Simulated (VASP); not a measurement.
BP: vibrations by perturbation theory with PBE

The system is BP.

```
CELL_PARAMETERS angstrom
0.00000 2.27415 2.27415
2.27415 0.00000 2.27415
2.27415 2.27415 0.00000
ATOMIC_POSITIONS crystal
B 0.00000 0.00000 0.00000
P 0.75000 0.75000 0.75000
```

```json
{
 "Program": "VASP 6.6.1",
 "Task": "vibrations by perturbation theory",
 "Functional": "PBE",
 "Potentials or basis": "VASP PAW PBE potentials, release 64 (B, P)",
 "Cutoff": "520 eV",
 "k mesh": "10 × 10 × 10",
 "Occupations": "gaussian, width 0.05 eV",
 "Spin": "no spin polarisation",
 "Dipole correction": "no",
 "Further INCAR settings": "ALGO = Normal; EDIFF = 1e-08; NBANDS = 11; IBRION = 8; NSW = 1"
}
```

The highest phonon frequency at Γ, LO-TO splitting left out is 798 cm⁻¹.

Phonon frequencies in cm⁻¹ (negative: imaginary):
```csv
q point,frequencies
"(0.000, 0.000, 0.000)",0 0 0 798 798 798
```

Wall time 55 s on 1 thread of Intel(R) Xeon(R) 6975P-C (Granite Rapids), on a shared host, peak memory 0.22 GiB.
